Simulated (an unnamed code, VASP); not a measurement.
## Cu2O (Cuprite) in two plane-wave programs

Aim: how closely do two programs agree when they are given the same cell, functional and k mesh? The cell is taken from a series of VASP runs on this material, whose earlier steps may have relaxed, scaled or displaced it; both programs get it as it stands.

Program: the unnamed code. Level of theory: plane waves, with VASP 6.6.1 beside it; relaxation of cell and atoms at LDA. Results are calculated unless marked as measured.

### Step 1. The structure

Symmetry: Pn-3m, No. 224, cubic system. Conventional cell: a = 4.179 Å, b = 4.179 Å, c = 4.179 Å, α = 90.00°, β = 90.00°, γ = 90.00°. Cu has 2 O at 1.81 Å nearest. Nearest to O lie 4 Cu at 1.81 Å. Farther neighbours and most contacts between anions are not listed.

Structure file:

```cif
data_structure
_symmetry_space_group_name_H-M 'Pn-3m:1'
_symmetry_Int_Tables_number 224
_cell_length_a 4.1793
_cell_length_b 4.1793
_cell_length_c 4.1793
_cell_angle_alpha 90.000
_cell_angle_beta 90.000
_cell_angle_gamma 90.000
_cell_volume 73.00
loop_
_atom_site_label
_atom_site_type_symbol
_atom_site_symmetry_multiplicity
_atom_site_Wyckoff_symbol
_atom_site_fract_x
_atom_site_fract_y
_atom_site_fract_z
_atom_site_occupancy
Cu1 Cu 4 b 0.75000 0.25000 0.75000 1
O1 O 2 a 0.50000 0.50000 0.50000 1
```

### Step 2. The unnamed code: relaxation of cell and atoms, LDA

The unnamed code runs on its default PAW (the set named soft_2) files.

The relaxed volume is the usual yardstick between codes: its relative difference is about their pressure difference at one cell divided by the bulk modulus.

Input file input.yaml:

```yaml
crystal:
  lattice:
    - [4.1793353169, 0.0, 0.0]
    - [0.0, 4.1793353169, 0.0]
    - [0.0, 0.0, 4.1793353169]
  atoms:
    - { symbol: Cu, position: [0.75, 0.25, 0.75] }
    - { symbol: Cu, position: [0.25, 0.75, 0.75] }
    - { symbol: Cu, position: [0.75, 0.75, 0.25] }
    - { symbol: Cu, position: [0.25, 0.25, 0.25] }
    - { symbol: O, position: [0.5, 0.5, 0.5] }
    - { symbol: O, position: [0.0, 0.0, 0.0] }
hamiltonian:
  xc: lda
  pseudopotentials: { kind: paw }
kpoints:
  mp_grid: { grid: [6, 6, 6] }
scf:
  occupations: { method: gaussian, width: 0.03 }
relax:
  f_tol: 0.01
  max_steps: 60
  cell: { stress_tol: 0.05 }
output:
  forces: true
  stress: true
  write_density: true
  write_potential: true
  elf: true
  volumetric_format: npy
```

Launch:

```
dft run input.yaml --threads 4 --pin off --max-ram 9216MiB --backend cpu --events-out ev --progress --plain --runs-dir out
```

Numbers of over 12 decimals in the logs are rounded to 6 here.

Output:

```text
Engine: dft, aarch64-unknown-linux-gnu
Pseudopotentials: kind: paw
Pseudopotential: Cu, paw, valence charge 19, recommended cutoff 420 eV (normal), Cu.paw
Pseudopotential: O, paw, valence charge 6, recommended cutoff 420 eV (normal), O.paw
Functional definition: SPW92
  exchange = slater_x
  correlation = pw_c
Crystal: 6 atoms, lattice volume = 73.000 Å³
Basis set: ecut = 420 eV, 1365 PW (Γ)
Bands: 53, of which v1, the nominal top of the filled ones, is band 44 counted from 1 (43 counted from 0)
Symmetry: 48 space group operations
Space group: Pn-3m (ITA 224), of the structure as read, at distance tolerance 4.2e-5 Å
k-points: 20 of 216
Non-local potential: Cu, projectors of the file, l = 0: 3, l = 1: 2, l = 2: 3, l = 3: 1
Non-local potential: O, projectors of the file, l = 0: 2, l = 1: 2, l = 2: 1
PAW form: soft (Blöchl's): semilocal exchange-correlation on the pseudo side does not see the compensation charge
PAW frozen core: Cu, regenerated for the run's functional, and the local potential with it (the file was generated under x = pbe(κ = 0.804, μ = 0.219515), c = pbe(β = 0.066725))
PAW frozen core: O, regenerated for the run's functional, and the local potential with it (the file was generated under x = pbe(κ = 0.804, μ = 0.219515), c = pbe(β = 0.066725))
PAW one-centre angular grid: Cu, 590 points (default); XC on 64 Gauss nodes
PAW one-centre angular grid: O, 110 points (default); XC on 64 Gauss nodes
Initial density: superposition of atomic densities (neutral atoms: chi_scale 0, normalization atom), corrected by the library's trained network
Initial wavefunctions: pseudopotential atomic-orbital guess
Functional: x = slater, c = lda
SCF iter   1: F=—  HF=-27330.670276 eV  |F-HF|=—  |Δ(HF+E_count)|=         —  Δρ=2.39e-2  dr2=2.48e-1  ethr=1.77e-3  ⟨swp⟩=6.2  Hψ=3747  notcnv=0
preconditioner: auto → Resta (q_TF=auto, 2.815 Å⁻¹)  ε∞=11.0  [insulator: Δε(μ)=0.674 eV  Ē_g=10.286 eV  σ=0.030 eV  W_gap=1.00  n_scr=26 (ndim 8)  ℏωp=32.5 eV  f_vac=0.015  D(μ)=0.00/eV (n_scr^D=0)  ε∞_Penn≈11.0]
SCF iter   2: F=—  HF=-27330.629995 eV  |F-HF|=—  |Δ(HF+E_count)|=   4.03e-2  Δρ=1.12e-2  dr2=5.47e-2  ethr=2.82e-4  ⟨swp⟩=2.2  Hψ=1865  notcnv=0  defer=62
SCF iter   3: F=—  HF=-27330.609745 eV  |F-HF|=—  |Δ(HF+E_count)|=   2.02e-2  Δρ=5.17e-3  dr2=9.51e-3  ethr=6.21e-5  ⟨swp⟩=2.4  Hψ=1920  notcnv=0  defer=62
SCF iter   4: F=—  HF=-27330.607952 eV  |F-HF|=—  |Δ(HF+E_count)|=   1.79e-3  Δρ=1.88e-3  dr2=1.29e-3  ethr=1.08e-5  ⟨swp⟩=2.2  Hψ=1376  notcnv=0  defer=62
SCF iter   5: F=—  HF=-27330.607578 eV  |F-HF|=—  |Δ(HF+E_count)|=   3.74e-4  Δρ=3.33e-4  dr2=6.02e-5  ethr=1.46e-6  ⟨swp⟩=2.4  Hψ=1426  notcnv=0  defer=62
SCF iter   6: F=—  HF=-27330.607568 eV  |F-HF|=—  |Δ(HF+E_count)|=   1.02e-5  Δρ=8.68e-5  dr2=2.45e-6  ethr=6.84e-8  ⟨swp⟩=2.1  Hψ=1495  notcnv=0  defer=62
SCF iter   7: F=—  HF=-27330.607568 eV  |F-HF|=—  |Δ(HF+E_count)|=   2.00e-7  Δρ=3.37e-5  dr2=4.48e-7  ethr=2.79e-9  ⟨swp⟩=1.4  Hψ=1181  notcnv=0  defer=62
SCF iter   8: F=-27330.607568 eV  HF=-27330.607568 eV  |F-HF|=4.93e-9  |Δ(HF+E_count)|=   5.72e-9  Δρ=3.24e-6  dr2=8.42e-9  ethr=1.14e-10  ⟨swp⟩=7.0  Hψ=6163  notcnv=0
SCF 1 converged in 8 iterations: F = -27330.607568 eV  dr2 = 8.42e-9
  greatest PAW one-centre occupation: 1.000 electrons in one spin orbital (limit 2), on the Cu atom at site 3 (counted from 0), in its partial waves of l = 0
relax step   1: F+E_penalty+E_count = -27330.60756792 eV  Δ(F+E_penalty+E_count) = +0.000e0 eV  max|allowed force component| = 4.626e-18 eV/Å  Δτ_max = 0.0000 Å  P = -1.326 GPa  Ω = 73.000 Å³  (8 SCF iters, dr2 threshold 1.00e-7 eV, accepted)
[...]
relax step   2: F+E_penalty+E_count = -27330.61054577 eV  Δ(F+E_penalty+E_count) = -2.978e-3 eV  max|allowed force component| = 3.045e-17 eV/Å  Δτ_max = 0.0000 Å  P = -0.690 GPa  Ω = 72.686 Å³  energy of the carried Pulay correction = +9.985e-4 eV  (6 SCF iters, dr2 threshold 6.00e-7 eV, accepted)
[...]
relax step   3: F+E_penalty+E_count = -27330.61234226 eV  Δ(F+E_penalty+E_count) = -1.796e-3 eV  max|allowed force component| = 2.660e-17 eV/Å  Δτ_max = 0.0000 Å  P = +0.011 GPa  Ω = 72.348 Å³  energy of the carried Pulay correction = +2.077e-3 eV  (6 SCF iters, dr2 threshold 6.00e-7 eV, accepted)
[...]
relax step   4: F+E_penalty+E_count = -27330.61015397 eV  Δ(F+E_penalty+E_count) = +2.188e-3 eV  max|allowed force component| = 2.660e-17 eV/Å  Δτ_max = 0.0000 Å  P = -0.031 GPa  Ω = 72.348 Å³  stress off target by 3.14e-2 GPa  SCF on the basis re-selected at this cell (its energy is not comparable with the rows above)  (7 SCF iters)
basis re-selected at this cell: Δ(F+E_penalty+E_count) = +2.188e-3 eV, ΔP = -0.042 GPa vs the last step (what re-selecting the basis moved, of the pressure what is left beyond the Pulay correction that the steps carried, after the strain that the cell walked since its last selection, with what the two solves' SCF thresholds leave and, on support functions, any second-order correction that the steps lacked; it is no m [...]
SCF converged after 7 iterations
Free energy (F): -27330.610154 eV
Harris-Foulkes:  -27330.610154 eV  (|F-HF|=1.46e-11)
Internal energy: -27330.610154 eV  (E = F + TS)
E sigma→0 (E₀):  -27330.610154 eV
Fermi energy:    12.089105 eV
--- Per-component energies (eV) ---
  E_band       = -1772.517404
  E_kinetic    = 1548.482854
  E_local      = -19279.163383  (includes V_loc(G=0)·N_el)
  E_nonlocal   = 1692.698447
  E_hartree    = 8401.863594
  E_xc         = -496.213276
  E_vxc        = -641.934418  (∫ρ·V_xc dr)
  E_paw        = -6676.185272  (= ΣΔE_a)
  E_vpaw       = -1896.334409  (= ΣTr[D̂ρ^β])
  E_aug_tail   = 0.006125  (compensation charges beyond the density's cutoff)
  E_ewald      = -12524.091726
  E_core_change = 1.992483  (= ΣΔE_core)
  E_smearing   = -0.000000  (= −TS)
  E_closure    = 0.000000  (closes the sum)
  Σ components = -27330.610154   (vs F -27330.610154, Δ=0.00e0)
--- Forces (eV/Å), atoms counted from 1 ---
  atom   1  Cu    -0.00000000    -0.00000000     0.00000000
  atom   2  Cu     0.00000000    -0.00000000     0.00000000
  atom   3  Cu    -0.00000000    -0.00000000     0.00000000
  atom   4  Cu     0.00000000    -0.00000000     0.00000000
  atom   5  O     -0.00000000    -0.00000000    -0.00000000
  atom   6  O      0.00000000     0.00000000     0.00000000
  max |Σ_I F_I| component: 3.09e-28 eV/Å
--- Stress (GPa, compression-positive) ---
       -0.031351       0.000000       0.000000
        0.000000      -0.031351      -0.000000
        0.000000      -0.000000      -0.031351
  P = ⅓ Tr σ = -0.0314 GPa (-0.314 kbar)
--- Band table (eV; the first three rows and the last of 20) ---
  k-point 0: bands = [... 40 lower, 10.0213, 11.7352, 11.7352, 11.7352, 12.4416, 12.7009, 12.7009, 19.9916, ... 5 higher]
  k-point 1: bands = [... 40 lower, 9.9944, 10.7146, 11.6577, 11.6577, 12.6850, 13.1855, 13.8059, 19.4928, ... 5 higher]
  k-point 2: bands = [... 40 lower, 10.1919, 10.1919, 11.4487, 11.4487, 13.3436, 14.3488, 14.5715, 17.7761, ... 5 higher]
  k-point 19: bands = [... 40 lower, 10.6550, 11.1112, 11.1112, 11.1112, 14.0468, 14.0468, 14.0468, 16.8176, ... 5 higher]
--- Relaxed structure (3 steps of the walk, 3 accepted, 1 SCFs on fresh bases) ---
  F+E_penalty+E_count = -27330.61015397 eV   max|allowed force component| = 2.660e-17 eV/Å   (the final SCF, on the basis selected at the relaxed cell)
  cell:  # Å, volume = 72.3479 Å³
    - [4.166857, 0.0, 0]
    - [0, 4.166857, 0]
    - [0, 0, 4.166857]
  atoms:
    - { symbol: Cu, position: [0.750000, 0.250000, 0.750000] }
    - { symbol: Cu, position: [0.250000, 0.750000, 0.750000] }
    - { symbol: Cu, position: [0.750000, 0.750000, 0.250000] }
    - { symbol: Cu, position: [0.250000, 0.250000, 0.250000] }
    - { symbol: O, position: [0.500000, 0.500000, 0.500000] }
    - { symbol: O, position: [0, 0, 0] }
```

It took 10 s on 4 threads of Arm Neoverse N1, shared host; peak memory 0.39 GiB.

### Step 3. VASP: relaxation of cell and atoms, LDA

The same cell, functional (in two slightly different forms), mesh and smearing now go to VASP, with its own data sets and cutoff.

Lines of VASP's logs that name or quote its potential files are left out.

Input file INCAR:

```
SYSTEM = Cu2O
PREC = Accurate
ENCUT = 520
EDIFF = 1E-06
NELM = 100
ISMEAR = 0
SIGMA = 0.03
LREAL = .FALSE.
ALGO = Normal
GGA = CA
NBANDS = 34
LORBIT = 11
LWAVE = .FALSE.
LCHARG = .FALSE.
KPAR = 4
IBRION = 2
NSW = 50
ISIF = 3
EDIFFG = -0.006
```

Input file POSCAR:

```
Cu2O
1.0
    4.1793353169      0.0000000000      0.0000000000
    0.0000000000      4.1793353169      0.0000000000
    0.0000000000      0.0000000000      4.1793353169
Cu O
4 2
Direct
    0.7500000000      0.2500000000      0.7500000000
    0.2500000000      0.7500000000      0.7500000000
    0.7500000000      0.7500000000      0.2500000000
    0.2500000000      0.2500000000      0.2500000000
    0.5000000000      0.5000000000      0.5000000000
    0.0000000000      0.0000000000      0.0000000000
```

Input file KPOINTS:

```
Automatic mesh
0
Gamma
6 6 6
0 0 0
```

The projector-augmented-wave data sets are Cu and O (LDA family, release 64).

Launch:

```
mpirun -np 4 vasp_std
```

Output:

```text
[banner, memory and clock lines left out]
running    4 mpi-ranks, on    1 nodes
 distrk:  each k-point on    1 cores,    4 groups
 distr:  one band on    1 cores,    1 groups

 POSCAR found type information on POSCAR CuO
 POSCAR found :  2 types and       6 ions
 LDA part: xc-table for (Slater(with rela. corr.)+CA(PZ))
 , standard interpolation
 POSCAR, INCAR and KPOINTS ok, starting setup
 FFT: planning ... GRIDC
 FFT: planning ... GRID_SOFT
 FFT: planning ... GRID
 WAVECAR not read
 entering main loop
       N       E                     dE             d eps       ncg     rms          rms(c)
DAV:   1     0.537062958129E+03    0.53706E+03   -0.25497E+04  1368   0.268E+03
DAV:   2     0.568721087626E+02   -0.48019E+03   -0.46564E+03  1366   0.482E+02
DAV:   3    -0.325627471925E+02   -0.89435E+02   -0.86097E+02  1890   0.235E+02
DAV:   4    -0.387996355555E+02   -0.62369E+01   -0.61399E+01  2098   0.686E+01
DAV:   5    -0.388709310617E+02   -0.71296E-01   -0.71153E-01  1940   0.915E+00    0.189E+01
DAV:   6    -0.359697697920E+02    0.29012E+01   -0.63905E+01  1834   0.157E+02    0.124E+01
DAV:   7    -0.325710239249E+02    0.33987E+01   -0.15784E+01  1776   0.979E+01    0.318E+00
DAV:   8    -0.326463542197E+02   -0.75330E-01   -0.18328E+00  1838   0.899E+00    0.162E+00
DAV:   9    -0.326034778979E+02    0.42876E-01   -0.86507E-02  1906   0.438E+00    0.669E-01
DAV:  10    -0.325967259501E+02    0.67519E-02   -0.42806E-02  1874   0.362E+00    0.268E-01
DAV:  11    -0.325953644220E+02    0.13615E-02   -0.75467E-03  2140   0.105E+00    0.657E-02
DAV:  12    -0.325952986279E+02    0.65794E-04   -0.84720E-04  1836   0.312E-01    0.232E-02
DAV:  13    -0.325953076648E+02   -0.90369E-05   -0.16378E-04  1778   0.187E-01    0.139E-02
DAV:  14    -0.325953044782E+02    0.31866E-05   -0.21065E-05  1714   0.103E-01    0.384E-03
DAV:  15    -0.325953042948E+02    0.18336E-06   -0.83027E-07   788   0.148E-02
   1 F= -.32595304E+02 E0= -.32595304E+02  d E =-.325953E+02
 curvature:   0.00 expect dE= 0.000E+00 dE for cont linesearch  0.000E+00
 trial: gam= 0.00000 g(F)=  0.277E-56 g(S)=  0.313E-04 ort = 0.000E+00 (trialstep = 0.100E+01)
 search vector abs. value=  0.313E-04
 reached required accuracy - stopping structural energy minimisation
```

Parts of OUTCAR (step 3):

```text
ion  position               nearest neighbor table
   1  0.750  0.250  0.750-   5 1.81   6 1.81
   2  0.250  0.750  0.750-   5 1.81   6 1.81
   3  0.750  0.750  0.250-   5 1.81   6 1.81
   4  0.250  0.250  0.250-   5 1.81   6 1.81
   5  0.500  0.500  0.500-   1 1.81   2 1.81   3 1.81   4 1.81
   6  0.000  0.000  0.000-   1 1.81   2 1.81   3 1.81   4 1.81

  LATTYP: Found a simple cubic cell.
 ALAT       =     4.1793353169

 Subroutine GETGRP returns: Found 48 space group operations
 (whereof 24 operations were pure point group operations)

The static configuration has the point symmetry T_d .
 The point group associated with its full space group is O_h .

 Found     20 irreducible k-points:

   k-points           NKPTS =     20   k-points in BZ     NKDIM =     20   number of bands    NBANDS=     34

   dimension x,y,z NGX =    32 NGY =   32 NGZ =   32
   dimension x,y,z NGXF=    64 NGYF=   64 NGZF=   64

   ENCUT  =  520.0 eV  38.22 Ry    6.18 a.u.   7.77  7.77  7.77*2*pi/ulx,y,z

   NELECT =      56.0000    total number of electrons

 k-points in reciprocal lattice and weights: Automatic mesh
   0.00000000  0.00000000  0.00000000       0.005
   0.16666667  0.00000000  0.00000000       0.028
   0.33333333  0.00000000  0.00000000       0.028
   0.50000000  0.00000000  0.00000000       0.014
   0.16666667  0.16666667  0.00000000       0.056
   0.33333333  0.16666667  0.00000000       0.111
   0.50000000  0.16666667  0.00000000       0.056
   0.33333333  0.33333333  0.00000000       0.056
   0.50000000  0.33333333  0.00000000       0.056
[...]
0.50000000  0.50000000  0.33333333       0.028
   0.50000000  0.50000000  0.50000000       0.005

 average (electrostatic) potential at core
       1 -66.5350       2 -66.5350       3 -66.5350       4 -66.5350       5 -72.7059
       6 -72.7059

 E-fermi :   5.2755

 k-point     1 :       0.0000    0.0000    0.0000
  band No.  band energies     occupation
    ...
     24       3.3985      2.00000
     25       3.3985      2.00000
     26       5.1158      2.00000
     27       5.1158      2.00000
     28       5.1158      2.00000
     29       5.8065      0.00000
     30       6.1528      0.00000
     31       6.1528      0.00000
     32      13.3699      0.00000
     33      13.3699      0.00000
    ...

 k-point     2 :       0.1667    0.0000    0.0000
  band No.  band energies     occupation
    ...
     24       3.3752      2.00000
     25       3.3752      2.00000
     26       4.1289      2.00000
     27       5.0398      2.00000
     28       5.0398      2.00000
     29       6.0523      0.00000
     30       6.6262      0.00000
     31       7.2188      0.00000
     32      12.8759      0.00000
     33      13.2187      0.00000
    ...

 k-point     3 :       0.3333    0.0000    0.0000
  band No.  band energies     occupation
    ...
     24       3.2907      2.00000
     25       3.5897      2.00000
     26       3.5897      2.00000
     27       4.8344      2.00000
     28       4.8344      2.00000
     29       6.7158      0.00000
     30       7.7735      0.00000
     31       7.9613      0.00000
     32      11.1793      0.00000
     33      12.9276      0.00000
    ...

  Total       -0.0359940     -0.0359940     -0.0359940      0.0000000      0.0000000      0.0000000
  in kB       -0.7899847     -0.7899847     -0.7899847      0.0000000      0.0000000      0.0000000
  external PRESSURE =      -0.7899847 kB  Pullay stress =       0.0000000 kB

  energy-cutoff  :      520.00
  volume of cell :       73.00
      direct lattice vectors                 reciprocal lattice vectors
     4.179335317  0.000000000  0.000000000     0.239272498  0.000000000  0.000000000
     0.000000000  4.179335317  0.000000000     0.000000000  0.239272498  0.000000000
     0.000000000  0.000000000  4.179335317     0.000000000  0.000000000  0.239272498

 POSITION                                       TOTAL-FORCE (eV/Angst)
 -----------------------------------------------------------------------------------
      3.13450      1.04483      3.13450         0.000000     -0.000000     -0.000000
      1.04483      3.13450      3.13450         0.000000      0.000000     -0.000000
      3.13450      3.13450      1.04483        -0.000000     -0.000000      0.000000
      1.04483      1.04483      1.04483        -0.000000      0.000000      0.000000
      2.08967      2.08967      2.08967        -0.000000     -0.000000      0.000000
      0.00000      0.00000      0.00000        -0.000000      0.000000      0.000000
 -----------------------------------------------------------------------------------
    total drift:                               -0.000000      0.000000      0.000000

  FREE ENERGIE OF THE ION-ELECTRON SYSTEM (eV)
  ---------------------------------------------------
  free  energy   TOTEN  =       -32.5953042948 eV

  energy  without entropy=      -32.5953042948  energy(sigma->0) =      -32.59530429

 reached required accuracy - stopping structural energy minimisation

 total charge
# of ion       s       p       d       tot
------------------------------------------
    1        0.452   0.370   9.236  10.058
    2        0.452   0.370   9.236  10.058
    3        0.452   0.370   9.236  10.058
    4        0.452   0.370   9.236  10.058
    5        1.531   3.500   0.000   5.031
    6        1.531   3.500   0.000   5.031
--------------------------------------------------
tot          4.869   8.481  36.943  50.293

[... 3 further parts left out ...]
```

CONTCAR:

```
Cu2O
   1.00000000000000
     4.1793353168999996    0.0000000000000000    0.0000000000000000
     0.0000000000000000    4.1793353168999996    0.0000000000000000
     0.0000000000000000    0.0000000000000000    4.1793353168999996
  Cu              O
     4     2
Direct
     0.7500000000000000    0.2500000000000000    0.7500000000000000
     0.2500000000000000    0.7500000000000000    0.7500000000000000
     0.7500000000000000    0.7500000000000000    0.2500000000000000
     0.2500000000000000    0.2500000000000000    0.2500000000000000
     0.5000000000000000    0.5000000000000000    0.5000000000000000
     0.0000000000000000    0.0000000000000000    0.0000000000000000
```

### Step 4. Comparison

Known differences besides the potentials themselves: the two LDA forms differ slightly; both relaxations stop at a tolerance, which leaves soft axes loose, and VASP keeps its plane-wave basis; the data sets hold 88 valence electrons in the unnamed code (default PAW (the set named soft_2) files) and 56 in VASP; the cutoff is 420 eV in the unnamed code and 520 eV in VASP; VASP's log shows a relativistic correction to its local exchange, the unnamed code's none; the unnamed code adds a Pulay correction to the stress that steers its cell, VASP none. Total energies have different zeros and are not compared.

Both answers:

```csv
quantity,unnamed code,VASP,difference
volume (Å³),72.35,73.00,-0.89 %
"edge a after relaxation, in the typed setting (Å)",4.167,4.179,-0.30 %
```

The walks stopped with -0.03 GPa left in the unnamed code and -0.08 GPa in VASP; each walk ends within a tolerance, so the volume difference is uncertain by about these residues over the bulk modulus, most in soft cells.

### Step 5. Results

```yaml
difference_in_volume_relaxation_of_cell_and_atoms_lda: -0.89 %
```

What this shows: The difference in volume is -0.89 % (relaxation of cell and atoms, LDA), within the 1.2 % picked in this series as the mark of a large difference, as far as the stopping tolerances let one tell. How closely two codes agree says nothing of how well the functional describes the real material.

[Lines on the potential files, build, host, timing and source positions are cut from VASP's logs without a mark.]

[Logs are printed without paths, hosts, clocks, repeated set-up lines and the standing remarks that a program may print on its own settings, such as how far it seeks lower states.]

[Hosts, paths, dates, database ids (printed as entryN), source tags and the programs' standing remarks are cut or masked in the printed files.]
